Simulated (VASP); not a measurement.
# Al14SiN16 (a cell with a defect) in VASP: further runs, part 3 of 3

VASP 6.6.1. The steps go on from the part before.

### 6 Single point, r2SCAN

Contents of POSCAR:

```
Al14SiN16
1.0
    6.2595139100      0.0000000600      0.0000000000
   -3.1297570100      5.4208980300      0.0000000000
    0.0000000000      0.0000000000     10.0348065900
Si N Al
1 16 14
Direct
    0.3328241500      0.1664232900      0.2568995300
    0.3390644300      0.1604175000      0.4244662000
    0.1763115800      0.3227057200      0.1865893900
    0.3353740100      0.1637607500      0.9399572000
    0.1665398200      0.3324445800      0.7181031400
    0.3387649000      0.6826118200      0.4398364800
    0.1731121100      0.8446875800      0.1903492200
    0.3328874200      0.6737469400      0.9423049900
    0.1662767000      0.8349505000      0.6880157000
    0.8164589000      0.1601782200      0.4397788500
    0.6545741600      0.3261218200      0.1903260700
    0.8252409200      0.1660443400      0.9422669000
    0.6642990800      0.3327821300      0.6880313000
    0.8305883600      0.6687510700      0.4392745900
    0.6683999300      0.8306245800      0.1881074500
    0.8317817900      0.6672702800      0.9398185200
    0.6663308700      0.8324732100      0.6928767100
    0.3299127400      0.1692782100      0.7457784800
    0.1669440100      0.3320617600      0.9863686000
    0.3366015700      0.6626339400      0.2616115400
    0.1713989900      0.8354847400      0.4938477500
    0.3287888800      0.6627099100      0.7437619400
    0.1678657500      0.8354522100      0.9995104100
    0.8365008800      0.1625612000      0.2615538100
    0.6639953200      0.3278772200      0.4938400800
    0.8363050300      0.1701762300      0.7437504400
    0.6637029800      0.3312256700      0.9994963900
    0.8306130000      0.6686522000      0.2541282800
    0.6608359900      0.8381751800      0.4974946200
    0.8317893600      0.6673706200      0.7459497500
    0.6646073900      0.8343971700      1.0001447200
```

Contents of INCAR.step1:

```
SYSTEM = Al14SiN16
PREC = Accurate
ENCUT = 580
ISMEAR = -1
SIGMA = 0.01
LREAL = Auto
LASPH = .TRUE.
NELM = 120
NBANDS = 84
NELECT = 128.0
GGA = PE
ALGO = Normal
EDIFF = 1E-5
LWAVE = .TRUE.
LCHARG = .FALSE.
GGA_COMPAT = .FALSE.
```

Contents of INCAR.step2:

```
SYSTEM = Al14SiN16
PREC = Accurate
ENCUT = 580
EDIFF = 1E-6
ISMEAR = -1
SIGMA = 0.01
LREAL = Auto
LASPH = .TRUE.
NELM = 120
ALGO = Normal
ISIF = 2
LWAVE = .FALSE.
LCHARG = .FALSE.
METAGGA = R2SCAN
LMIXTAU = .TRUE.
NBANDS = 84
NELECT = 128.0
ISTART = 1
GGA_COMPAT = .FALSE.
```

Contents of KPOINTS:

```
Automatic mesh
0
Gamma
  1 1 1
  0.25 0.25 0.25
```

Potentials or basis: VASP PAW PBE potentials, release 64 (Si, N, Al).

Started as:

```
$ cat potpaw_PBE.64/Si/POTCAR potpaw_PBE.64/N/POTCAR potpaw_PBE.64/Al/POTCAR > POTCAR
$ cp INCAR.step1 INCAR
$ mpirun -np 1 vasp_std > vasp.out
$ cp INCAR.step2 INCAR
$ mpirun -np 1 vasp_std > vasp.out
```

OUTCAR:

```text
SYSTEM = Al14SiN16
   PREC = Accurate
   ENCUT = 580
   EDIFF = 1E-6
   ISMEAR = -1
   LREAL = Auto
   LASPH = .TRUE.
   NELM = 120
   ISIF = 2
   METAGGA = R2SCAN
   NELECT = 128.0
   ISTART = 1

 ion  position               nearest neighbor table
   1  0.333  0.166  0.257-   2 1.68   3 1.84   7 1.87  11 1.87  21 2.98  25 2.98  20 3.09  24 3.10
                            28 3.13  28 3.13  27 3.14  23 3.14  24 3.17  20 3.17  19 3.26
   2  0.339  0.160  0.424-   1 1.68  25 1.89  21 1.89
   3  0.176  0.323  0.187-   1 1.84  24 1.99  20 1.99  19 2.01
   4  0.335  0.164  0.940-  23 1.88  27 1.88  19 1.88  18 1.95
   5  0.167  0.332  0.718-  18 1.79  26 1.81  22 1.81
   6  0.339  0.683  0.440-  20 1.79  21 1.82  29 1.84
   7  0.173  0.845  0.190-   1 1.87  23 1.92  28 1.96  20 2.01
   8  0.333  0.674  0.942-  23 1.86  31 1.89  19 1.90  22 1.99
   9  0.166  0.835  0.688-  22 1.90  18 1.90  30 1.90  21 1.95
  10  0.816  0.160  0.440-  24 1.79  25 1.82  29 1.84
  11  0.655  0.326  0.190-   1 1.87  27 1.92  28 1.96  24 2.01
  12  0.825  0.166  0.942-  27 1.86  31 1.89  19 1.90  26 1.99
  13  0.664  0.333  0.688-  26 1.90  18 1.90  30 1.90  25 1.95
  14  0.831  0.669  0.439-  28 1.86  21 1.93  25 1.93  29 1.93
  15  0.668  0.831  0.188-  28 1.88  31 1.89  20 1.94  24 1.94
  16  0.832  0.667  0.940-  31 1.91  27 1.92  23 1.92  30 1.95
[... 15 lines left out ...]
  25  0.664  0.328  0.494-  10 1.82   2 1.89  14 1.93  13 1.95  24 2.96   1 2.98  28 3.03  29 3.06
                            26 3.08  21 3.08  18 3.11  30 3.13  21 3.18  29 3.20
  26  0.836  0.170  0.744-   5 1.81  13 1.90  17 1.90  12 1.99  19 3.02  29 3.06  25 3.08  22 3.08
                            18 3.09  30 3.13  30 3.13  27 3.14  31 3.15  18 3.17  22 3.18
  27  0.664  0.331  0.999-  12 1.86   4 1.88  11 1.92  16 1.92  23 3.10  31 3.11  19 3.11  18 3.12
                            30 3.13  26 3.14  28 3.14   1 3.14  31 3.15  19 3.15  23 3.16  24 3.22
  28  0.831  0.669  0.254-  14 1.86  15 1.88   7 1.96  11 1.96  25 3.03  21 3.03  29 3.06  24 3.07
                            20 3.07  31 3.12   1 3.13   1 3.13  23 3.14  27 3.14  20 3.19  24 3.19
  29  0.661  0.838  0.497-  10 1.84   6 1.84  14 1.93  17 1.96  20 2.95  24 2.95  21 3.06  25 3.06
                            28 3.06  26 3.06  22 3.06  30 3.11  25 3.20  21 3.20
  30  0.832  0.667  0.746-  17 1.87   9 1.90  13 1.90  16 1.95  29 3.11  22 3.13  26 3.13  25 3.13
[... 208 lines left out ...]
   LEPSILON=     F    determine dielectric tensor
   LRPA    =     F    only Hartree local field effects (RPA)
 non-spin polarized calculation
  energy-cutoff  :      580.00
  volume of cell :      340.50
 maximum number of plane-waves:     10794
 NGX is ok and might be reduce to    50
   NGX = 25   NGY = 25   NGZ = 39

 number of electron     128.0000001 magnetization

 Free energy of the ion-electron system (eV)
  ---------------------------------------------------
  ext. energy  EPLUGINS =         0.00000000
  ---------------------------------------------------
  free energy    TOTEN  =      -283.39867202 eV

  energy without entropy =     -283.39867202  energy(sigma->0) =     -283.39867202

 E-fermi :   7.1512     XC(G=0): -11.2296

 val. band max:        6.9016424235   @ k =   0.2500   0.5000   0.2500
 cond. band min:      10.9965734165   @ k =   0.2500   0.5000   0.2500
 fundamental gap:      4.0949309929
 Fermi energy:         7.1512297786

 k-point     1 :       0.2500    0.2500    0.2500
  band No.  band energies     occupation
      1     -10.7688      2.00000
      2     -10.2118      2.00000
      3      -9.8780      2.00000
      4      -9.7302      2.00000
      5      -9.5127      2.00000
      6      -9.2477      2.00000
[... 463 lines left out ...]
     75      12.9800      0.00000
     76      13.1561      0.00000
 [bands above 76 left out]

------------------------ aborting loop because EDIFF is reached ----------------------------------------

  FORCE on cell =-STRESS in cart. coord.  units (eV):
  Direction    XX          YY          ZZ          XY          YZ          ZX
  --------------------------------------------------------------------------------------
  -------------------------------------------------------------------------------------
  Total        5.3010965      3.2723170     11.3916216     -1.7395438      0.4993426     -0.8773332
  in kB       24.9433875     15.3973186     53.6012945     -8.1851207      2.3495699     -4.1281390
  external PRESSURE =      31.3140002 kB  Pullay stress =       0.0000000 kB

 VOLUME and BASIS-vectors are now :
 -----------------------------------------------------------------------------
  energy-cutoff  :      580.00
  volume of cell :      340.50
      direct lattice vectors                 reciprocal lattice vectors
     6.259513910  0.000000060  0.000000000     0.159756813  0.092235641  0.000000000
    -3.129757010  5.420898030  0.000000000    -0.000000002  0.184471279  0.000000000
     0.000000000  0.000000000 10.034806590     0.000000000  0.000000000  0.099653141

 POSITION                                       TOTAL-FORCE (eV/Angst)
 -----------------------------------------------------------------------------------
      1.56245      0.90216      2.57794         0.052113     -0.032513      0.129121
      1.62031      0.86961      4.25944         0.346601     -0.205547     -0.192502
      0.09363      1.74935      1.87239        -0.091686      0.059715      0.042365
      1.58675      0.88773      9.43229         0.187561     -0.108152      0.089899
      0.00199      1.80215      7.20603        -0.264147      0.156024      0.157467
     -0.01591      3.70037      4.41367         0.135587      0.151212     -0.208007
[... 23 lines left out ...]
      3.11789      3.61775      7.48546         0.151247     -0.092776     -0.029384
      1.54866      4.52318      0.00145        -0.139737      0.078481      0.011458
 -----------------------------------------------------------------------------------
    total drift:                                0.003159     -0.001691      0.027442

  FREE ENERGIE OF THE ION-ELECTRON SYSTEM (eV)
  ---------------------------------------------------
  free  energy   TOTEN  =      -283.3986720173 eV

  energy  without entropy=     -283.3986720173  energy(sigma->0) =     -283.39867202
```

It took 26 min on 1 thread of Intel Xeon Platinum 8259CL at 2.50GHz (Skylake/Cascade Lake), shared host; peak memory 0.59 GiB.

Results:

| Quantity | Value |
| --- | --- |
| Free energy | -283.3987 eV |
| Largest force | 0.447 eV/Å |

Forces in eV/Å, atoms in the order of the input:
```
Si   0.052 -0.033  0.129
N    0.347 -0.206 -0.193
N   -0.092  0.060  0.042
N    0.188 -0.108  0.090
N   -0.264  0.156  0.157
N    0.136  0.151 -0.208
N   -0.206  0.068 -0.001
N    0.207 -0.112 -0.014
N   -0.170  0.092  0.114
N   -0.061 -0.186 -0.205
N   -0.165  0.143  0.000
N    0.202 -0.118 -0.009
N   -0.177  0.110  0.109
N    0.142 -0.088 -0.030
N   -0.141  0.086  0.001
N    0.173 -0.097  0.041
N   -0.198  0.128 -0.153
Al   0.112 -0.065  0.005
Al  -0.126  0.074 -0.023
Al   0.137  0.002  0.066
Al  -0.095  0.082  0.025
Al   0.121 -0.138 -0.007
Al  -0.086  0.100 -0.033
Al   0.067 -0.127  0.070
Al  -0.123  0.041  0.026
Al   0.184 -0.043 -0.005
Al  -0.134  0.025 -0.034
Al   0.065 -0.040  0.035
Al  -0.103  0.057  0.025
Al   0.151 -0.093 -0.029
Al  -0.140  0.078  0.011
```

Levels at points of the mesh, in eV from the Fermi level:
```csv
k point,band 61,band 62,band 63,band 64,band 65,band 66,band 67,band 68
"(0.25, 0.25, 0.25)",-2.02,-1.39,-0.73,-0.47,3.89,4.13,4.54,4.70
```

Caveat: the k points lie up to 1.16 Å⁻¹ apart; the cell carries a net charge on a neutralising background, which shifts energy and pressure; the cell is charged against a uniform background, so pressure and absolute levels hang on convention; the PAW data sets were made with another functional, which shifts forces and pressure a little.
